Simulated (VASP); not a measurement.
# Ba2Sn (Pnma) in VASP: single point with LDA

Aim: the single point of Ba2Sn with LDA.

All numbers are computed with VASP 6.6.1; they aren't measurements. Logs are shortened: lines on timing, memory, paths and dates and some standing lists are left out, and cuts for length are marked.

## Step 1: The structure

The structure is orthorhombic, space group Pnma (No. 62). The conventional cell has a = 8.023 Å, b = 5.599 Å, c = 10.468 Å, α = 90.00°, β = 90.00°, γ = 90.00°. Around Ba (site symmetry m) lie 4 Sn at 3.39 to 3.49 Å and 2 Ba at 3.90 Å. Around Ba (site symmetry m) lie 5 Sn at 3.52 to 4.05 Å and 5 Ba at 3.90 to 4.01 Å. Around Sn (site symmetry m) lie 7 Ba at 3.39 to 3.61 Å.

The cell comes from a database or a generator and needn't be the stable form of this composition.

## Step 2: Single point, LDA

The input, INCAR:

```
SYSTEM = Ba2Sn
  ALGO = Normal
  EDIFF = 1E-6
  ENCUT = 520
  ISIF = 2
  ISMEAR = -1
  KPAR = 4
  LASPH = .True.
  LCHARG = .False.
  LREAL = .False.
  LWAVE = .False.
  NBANDS = 80
  NELM = 100
  PREC = Accurate
  SIGMA = 0.05
```

The input, KPOINTS:

```
k-points
0
Gamma
  5 7 4
  0 0 0
```

The input, POSCAR:

```
Ba2Sn
1.0
    8.0225650424      0.0000000000      0.0000000000
    0.0000000000      5.5992125399      0.0000000000
    0.0000000000      0.0000000000     10.4682098546
Ba Sn
8 4
Direct
    0.3252189647      0.7500000000      0.4206899541
    0.6747810353      0.2500000000      0.5793100459
    0.8252189647      0.7500000000      0.0793100459
    0.1747810353      0.2500000000      0.9206899541
    0.4805701003      0.7500000000      0.8103281230
    0.5194298997      0.2500000000      0.1896718770
    0.9805701003      0.7500000000      0.6896718770
    0.0194298997      0.2500000000      0.3103281230
    0.2593336004      0.7500000000      0.1005474071
    0.7406663996      0.2500000000      0.8994525929
    0.7593336004      0.7500000000      0.3994525929
    0.2406663996      0.2500000000      0.6005474071
```

Potentials or basis: VASP PAW LDA potentials, release 64 (Ba_sv, Sn_d).

Run with:

```bash
$ cat potpaw_LDA.64/Ba_sv/POTCAR potpaw_LDA.64/Sn_d/POTCAR > POTCAR
$ mpirun -np 4 vasp_std > vasp.out
```

OUTCAR:

```text
SYSTEM = Ba2Sn
   EDIFF = 1E-6
   ENCUT = 520
   ISIF = 2
   ISMEAR = -1
   LASPH = .True.
   LREAL = .False.
   NELM = 100
   PREC = Accurate

 ion  position               nearest neighbor table
   1  0.325  0.750  0.421-   9 3.39  12 3.44  12 3.44  11 3.49   8 3.90   8 3.90   7 3.95   6 4.01
                             6 4.01   5 4.26   2 4.30   2 4.30
   2  0.675  0.250  0.579-  10 3.39  11 3.44  11 3.44  12 3.49   7 3.90   7 3.90   8 3.95   5 4.01
                             5 4.01   6 4.26   1 4.30   1 4.30
   3  0.825  0.750  0.079-  11 3.39  10 3.44  10 3.44   9 3.49   6 3.90   6 3.90   5 3.95   8 4.01
                             8 4.01   7 4.26   4 4.30   4 4.30
   4  0.175  0.250  0.921-  12 3.39   9 3.44   9 3.44  10 3.49   5 3.90   5 3.90   6 3.95   7 4.01
                             7 4.01   8 4.26   3 4.30   3 4.30
   5  0.481  0.750  0.810-   9 3.52  10 3.61  10 3.61   4 3.90   4 3.90   3 3.95   2 4.01   2 4.01
                            12 4.05  12 4.05   7 4.21   7 4.21   1 4.26
   6  0.519  0.250  0.190-  10 3.52   9 3.61   9 3.61   3 3.90   3 3.90   4 3.95   1 4.01   1 4.01
                            11 4.05  11 4.05   8 4.21   8 4.21   2 4.26
   7  0.981  0.750  0.690-  11 3.52  12 3.61  12 3.61   2 3.90   2 3.90   1 3.95   4 4.01   4 4.01
                            10 4.05  10 4.05   5 4.21   5 4.21   3 4.26
   8  0.019  0.250  0.310-  12 3.52  11 3.61  11 3.61   1 3.90   1 3.90   2 3.95   3 4.01   3 4.01
                             9 4.05   9 4.05   6 4.21   6 4.21   4 4.26
   9  0.259  0.750  0.101-   1 3.39   4 3.44   4 3.44   3 3.49   5 3.52   6 3.61   6 3.61   8 4.05
                             8 4.05
  10  0.741  0.250  0.899-   2 3.39   3 3.44   3 3.44   4 3.49   6 3.52   5 3.61   5 3.61   7 4.05
                             7 4.05
  11  0.759  0.750  0.399-   3 3.39   2 3.44   2 3.44   1 3.49   7 3.52   8 3.61   8 3.61   6 4.05
                             6 4.05
  12  0.241  0.250  0.601-   4 3.39   1 3.44   1 3.44   2 3.49   8 3.52   7 3.61   7 3.61   5 4.05
                             5 4.05

  LATTYP: Found a simple orthorhombic cell.
 ALAT       =     5.5992125399
 B/A-ratio  =     1.4328023781
 C/A-ratio  =     1.8695860855

  Lattice vectors:

 A1 = (   0.0000000000,  -5.5992125399,   0.0000000000)
 A2 = (   8.0225650424,   0.0000000000,   0.0000000000)
 A3 = (   0.0000000000,   0.0000000000,  10.4682098546)

Analysis of symmetry for initial positions (statically):
=====================================================================
 Subroutine PRICEL returns:
 Original cell was already a primitive cell.

 Routine SETGRP: Setting up the symmetry group for a
 simple orthorhombic supercell.

 Subroutine GETGRP returns: Found  8 space group operations
 (whereof  2 operations were pure point group operations)
 out of a pool of  8 trial point group operations.

The static configuration has the point symmetry S_2 .
 The point group associated with its full space group is D_2h.

Analysis of symmetry for dynamics (positions and initial velocities):
=====================================================================
 Subroutine PRICEL returns:
 Original cell was already a primitive cell.

 Routine SETGRP: Setting up the symmetry group for a
 simple orthorhombic supercell.

 Subroutine GETGRP returns: Found  8 space group operations
 (whereof  2 operations were pure point group operations)
 out of a pool of  8 trial point group operations.

The dynamic configuration has the point symmetry S_2 .
 The point group associated with its full space group is D_2h.

 Subroutine INISYM returns: Found  8 space group operations
 (whereof  2 operations are pure point group operations),
 and found     1 'primitive' translations

----------------------------------------------------------------------------------------

                                     Primitive cell

  volume of cell :     470.2325

  direct lattice vectors                    reciprocal lattice vectors
     8.022565042  0.000000000  0.000000000     0.124648413  0.000000000  0.000000000
     0.000000000  5.599212540  0.000000000     0.000000000  0.178596542  0.000000000
     0.000000000  0.000000000 10.468209855     0.000000000  0.000000000  0.095527317

  length of vectors
     8.022565042  5.599212540 10.468209855     0.124648413  0.178596542  0.095527317

  position of ions in fractional coordinates (direct lattice)
     0.325218965  0.750000000  0.420689954
[... 32 lines left out ...]
 Grid dimensions read from file:
 generate k-points for:    5    7    4

 Generating k-lattice:

  Cartesian coordinates                     Fractional coordinates (reciprocal lattice)
     0.024929683  0.000000000  0.000000000     0.200000000  0.000000000  0.000000000
     0.000000000  0.025513792  0.000000000     0.000000000  0.142857143  0.000000000
     0.000000000  0.000000000  0.023881829     0.000000000  0.000000000  0.250000000

  Length of vectors
     0.024929683  0.025513792  0.023881829

  Shift w.r.t. Gamma in fractional coordinates (k-lattice)
     0.000000000  0.000000000  0.000000000

 Subroutine IBZKPT returns following result:
 ===========================================

 Found     36 irreducible k-points:

 Following reciprocal coordinates:
            Coordinates               Weight
  0.000000  0.000000  0.000000      1.000000
  0.200000  0.000000  0.000000      2.000000
  0.400000  0.000000  0.000000      2.000000
  0.000000  0.142857  0.000000      2.000000
  0.200000  0.142857  0.000000      4.000000
  0.400000  0.142857  0.000000      4.000000
[... 16 lines left out ...]
  0.200000  0.428571  0.250000      8.000000
  0.400000  0.428571  0.250000      8.000000
 [... further k-points ...]
   k-points           NKPTS =     36   k-points in BZ     NKDIM =     36   number of bands    NBANDS=     80
   number of dos      NEDOS =    301   number of ions     NIONS =     12
   total plane-waves  NPLWV = 201600
   dimension x,y,z NGX =    60 NGY =   42 NGZ =   80
   dimension x,y,z NGXF=   120 NGYF=   84 NGZF=  160
   ions per type =               8   4
   NGX,Y,Z   is equivalent  to a cutoff of  12.43, 12.47, 12.70 a.u.
   NGXF,Y,Z  is equivalent  to a cutoff of  24.87, 24.94, 25.41 a.u.
 SYSTEM =  Ba2Sn
   PREC   = accura    normal or accurate (medium, high low for compatibility)
   ISTART =      0    job   : 0-new  1-cont  2-samecut
   ICHARG =      2    charge: 1-file 2-atom 10-const
   ISPIN  =      1    spin polarized calculation?
   LNONCOLLINEAR =      F non collinear calculations
   LSORBIT =      F    spin-orbit coupling
   LASPH  =      T    aspherical Exc in radial PAW
   ENCUT  =  520.0 eV  38.22 Ry    6.18 a.u.  14.92 10.41 19.46*2*pi/ulx,y,z
   NELM   =    100;   NELMIN=  2; NELMDL= -5     # of ELM steps
   EDIFF  = 0.1E-05   stopping-criterion for ELM
   LREAL  =      F    real-space projection
   EDIFFG = 0.1E-04   stopping-criterion for IOM
   NSW    =      0    number of steps for IOM
   IBRION =     -1    ionic relax: 0-MD 1-quasi-New 2-CG
   NFREE  =      0    steps in history (QN), initial steepest desc. (CG)
   ISIF   =      2    stress and relaxation
   ISYM   =      2    0-nonsym 1-usesym 2-fastsym
   POTIM  = 0.5000    time-step for ionic-motion
   TEBEG  =    0.0;   TEEND  =   0.0 temperature during run
   PSTRESS=    0.0 pullay stress
   NELECT =     136.0000    total number of electrons
   NUPDOWN=      -1.0000    fix difference up-down
   EMIN   =  10.00;   EMAX   =-10.00  energy-range for DOS
   EFERMI =   0.00;   METHOD = LEGACY
   ISMEAR =    -1;   SIGMA  =   0.05  broadening in eV -4-tet -1-fermi 0-gaus
   EFERMI_NEDOS =   21; number of points for ismear=-14 and -15
   IALGO  =     38    algorithm
   IMIX   =      4    mixing-type and parameters
     AMIX     =   0.40;   BMIX     =  1.00
     AMIX_MAG =   1.60;   BMIX_MAG =  1.00
  volume/ion in A,a.u.               =      39.19       264.44
  Fermi-wavevector in a.u.,A,eV,Ry     =   1.082639  2.045891 15.947481  1.172107
  Thomas-Fermi vector in A             =   2.218685
   LORBIT       =      0    0 simple, 1 ext, 2 COOP (PROOUT), +10 PAW based schemes
   GGA     = CA    functional components
   LHFCALC =     F    Hartree Fock is set to
   AEXX    =    0.0000 exact exchange contribution
   IVDW    =     0    specifies the selected vdW correction
   LEPSILON=     F    determine dielectric tensor
   LRPA    =     F    only Hartree local field effects (RPA)
 non-spin polarized calculation
  energy-cutoff  :      520.00
  volume of cell :      470.23
 maximum number of plane-waves:     12694
 NGX is ok and might be reduce to    60
   NGX = 29   NGY = 21   NGZ = 39

 number of electron     136.0000024 magnetization

 Free energy of the ion-electron system (eV)
  ---------------------------------------------------
  ext. energy  EPLUGINS =         0.00000000
  ---------------------------------------------------
  free energy    TOTEN  =       -43.72774744 eV

  energy without entropy =      -43.71979612  energy(sigma->0) =      -43.72377178

 E-fermi :   3.6527     XC(G=0):  -9.1421

 val. band max:        3.6345412344   @ k =   0.0000   0.4286   0.0000
 cond. band min:       3.6982989800   @ k =   0.2000   0.0000   0.0000
 fundamental gap:      0.0637577456
 Fermi energy:         3.6526908362

 k-point     1 :       0.0000    0.0000    0.0000
  band No.  band energies     occupation
      1     -24.7660      2.00000
      2     -24.7431      2.00000
      3     -24.7135      2.00000
      4     -24.7069      2.00000
      5     -24.4635      2.00000
      6     -24.4422      2.00000
[... 1981 lines left out ...]
     79       5.1902      0.00000
     80       5.2695      0.00000

 [... further k-points ...]
[... 5 lines left out ...]
  --------------------------------------------------------------------------------------
  -------------------------------------------------------------------------------------
  Total        1.0958891      1.2017175      1.3177077     -0.0000000      0.0000000      0.0000000
  in kB        3.7339163      4.0944950      4.4896973     -0.0000000      0.0000000      0.0000000
  external PRESSURE =       4.1060362 kB  Pullay stress =       0.0000000 kB

 VOLUME and BASIS-vectors are now :
 -----------------------------------------------------------------------------
  energy-cutoff  :      520.00
  volume of cell :      470.23
      direct lattice vectors                 reciprocal lattice vectors
     8.022565042  0.000000000  0.000000000     0.124648413  0.000000000  0.000000000
     0.000000000  5.599212540  0.000000000     0.000000000  0.178596542  0.000000000
     0.000000000  0.000000000 10.468209855     0.000000000  0.000000000  0.095527317

 POSITION                                       TOTAL-FORCE (eV/Angst)
 -----------------------------------------------------------------------------------
      2.60909      4.19941      4.40387         0.000018      0.000000     -0.010867
      5.41347      1.39980      6.06434        -0.000018      0.000000      0.010867
      6.62037      4.19941      0.83023         0.000018      0.000000      0.010867
      1.40219      1.39980      9.63798        -0.000018      0.000000     -0.010867
      3.85540      4.19941      8.48268        -0.004803      0.000000     -0.019549
      4.16716      1.39980      1.98553         0.004803      0.000000      0.019549
      7.86669      4.19941      7.21963        -0.004803      0.000000      0.019549
      0.15588      1.39980      3.24858         0.004803      0.000000     -0.019549
      2.08052      4.19941      1.05255        -0.000900      0.000000     -0.003048
      5.94204      1.39980      9.41566         0.000900     -0.000000      0.003048
      6.09180      4.19941      4.18155        -0.000900      0.000000      0.003048
      1.93076      1.39980      6.28666         0.000900     -0.000000     -0.003048
 -----------------------------------------------------------------------------------
    total drift:                               -0.000000     -0.000000      0.000000

  FREE ENERGIE OF THE ION-ELECTRON SYSTEM (eV)
  ---------------------------------------------------
  free  energy   TOTEN  =       -43.7277474390 eV

  energy  without entropy=      -43.7197961236  energy(sigma->0) =      -43.72377178
```

It took 4.1 min on 4 MPI ranks of Intel Xeon 6975P-C (Granite Rapids), shared host; peak memory 1 GiB.

Results:

* Free energy: -43.7277 eV
* Pressure: 0.4 GPa
* Largest force: 0.020 eV/Å
* Band gap on the k mesh: 0.06 eV, indirect (least direct gap 0.18 eV)

Forces on the atoms (eV/Å):
```
Ba   0.000  0.000 -0.011
Ba   0.000  0.000  0.011
Ba   0.000  0.000  0.011
Ba   0.000  0.000 -0.011
Ba  -0.005  0.000 -0.020
Ba   0.005  0.000  0.020
Ba  -0.005  0.000  0.020
Ba   0.005  0.000 -0.020
Sn  -0.001  0.000 -0.003
Sn   0.001  0.000  0.003
Sn  -0.001  0.000  0.003
Sn   0.001  0.000 -0.003
```

Caveat: spin-orbit coupling is left out, which moves the levels of the heavy elements; an odd mesh through Γ misses points on the zone boundary, where band edges often lie.
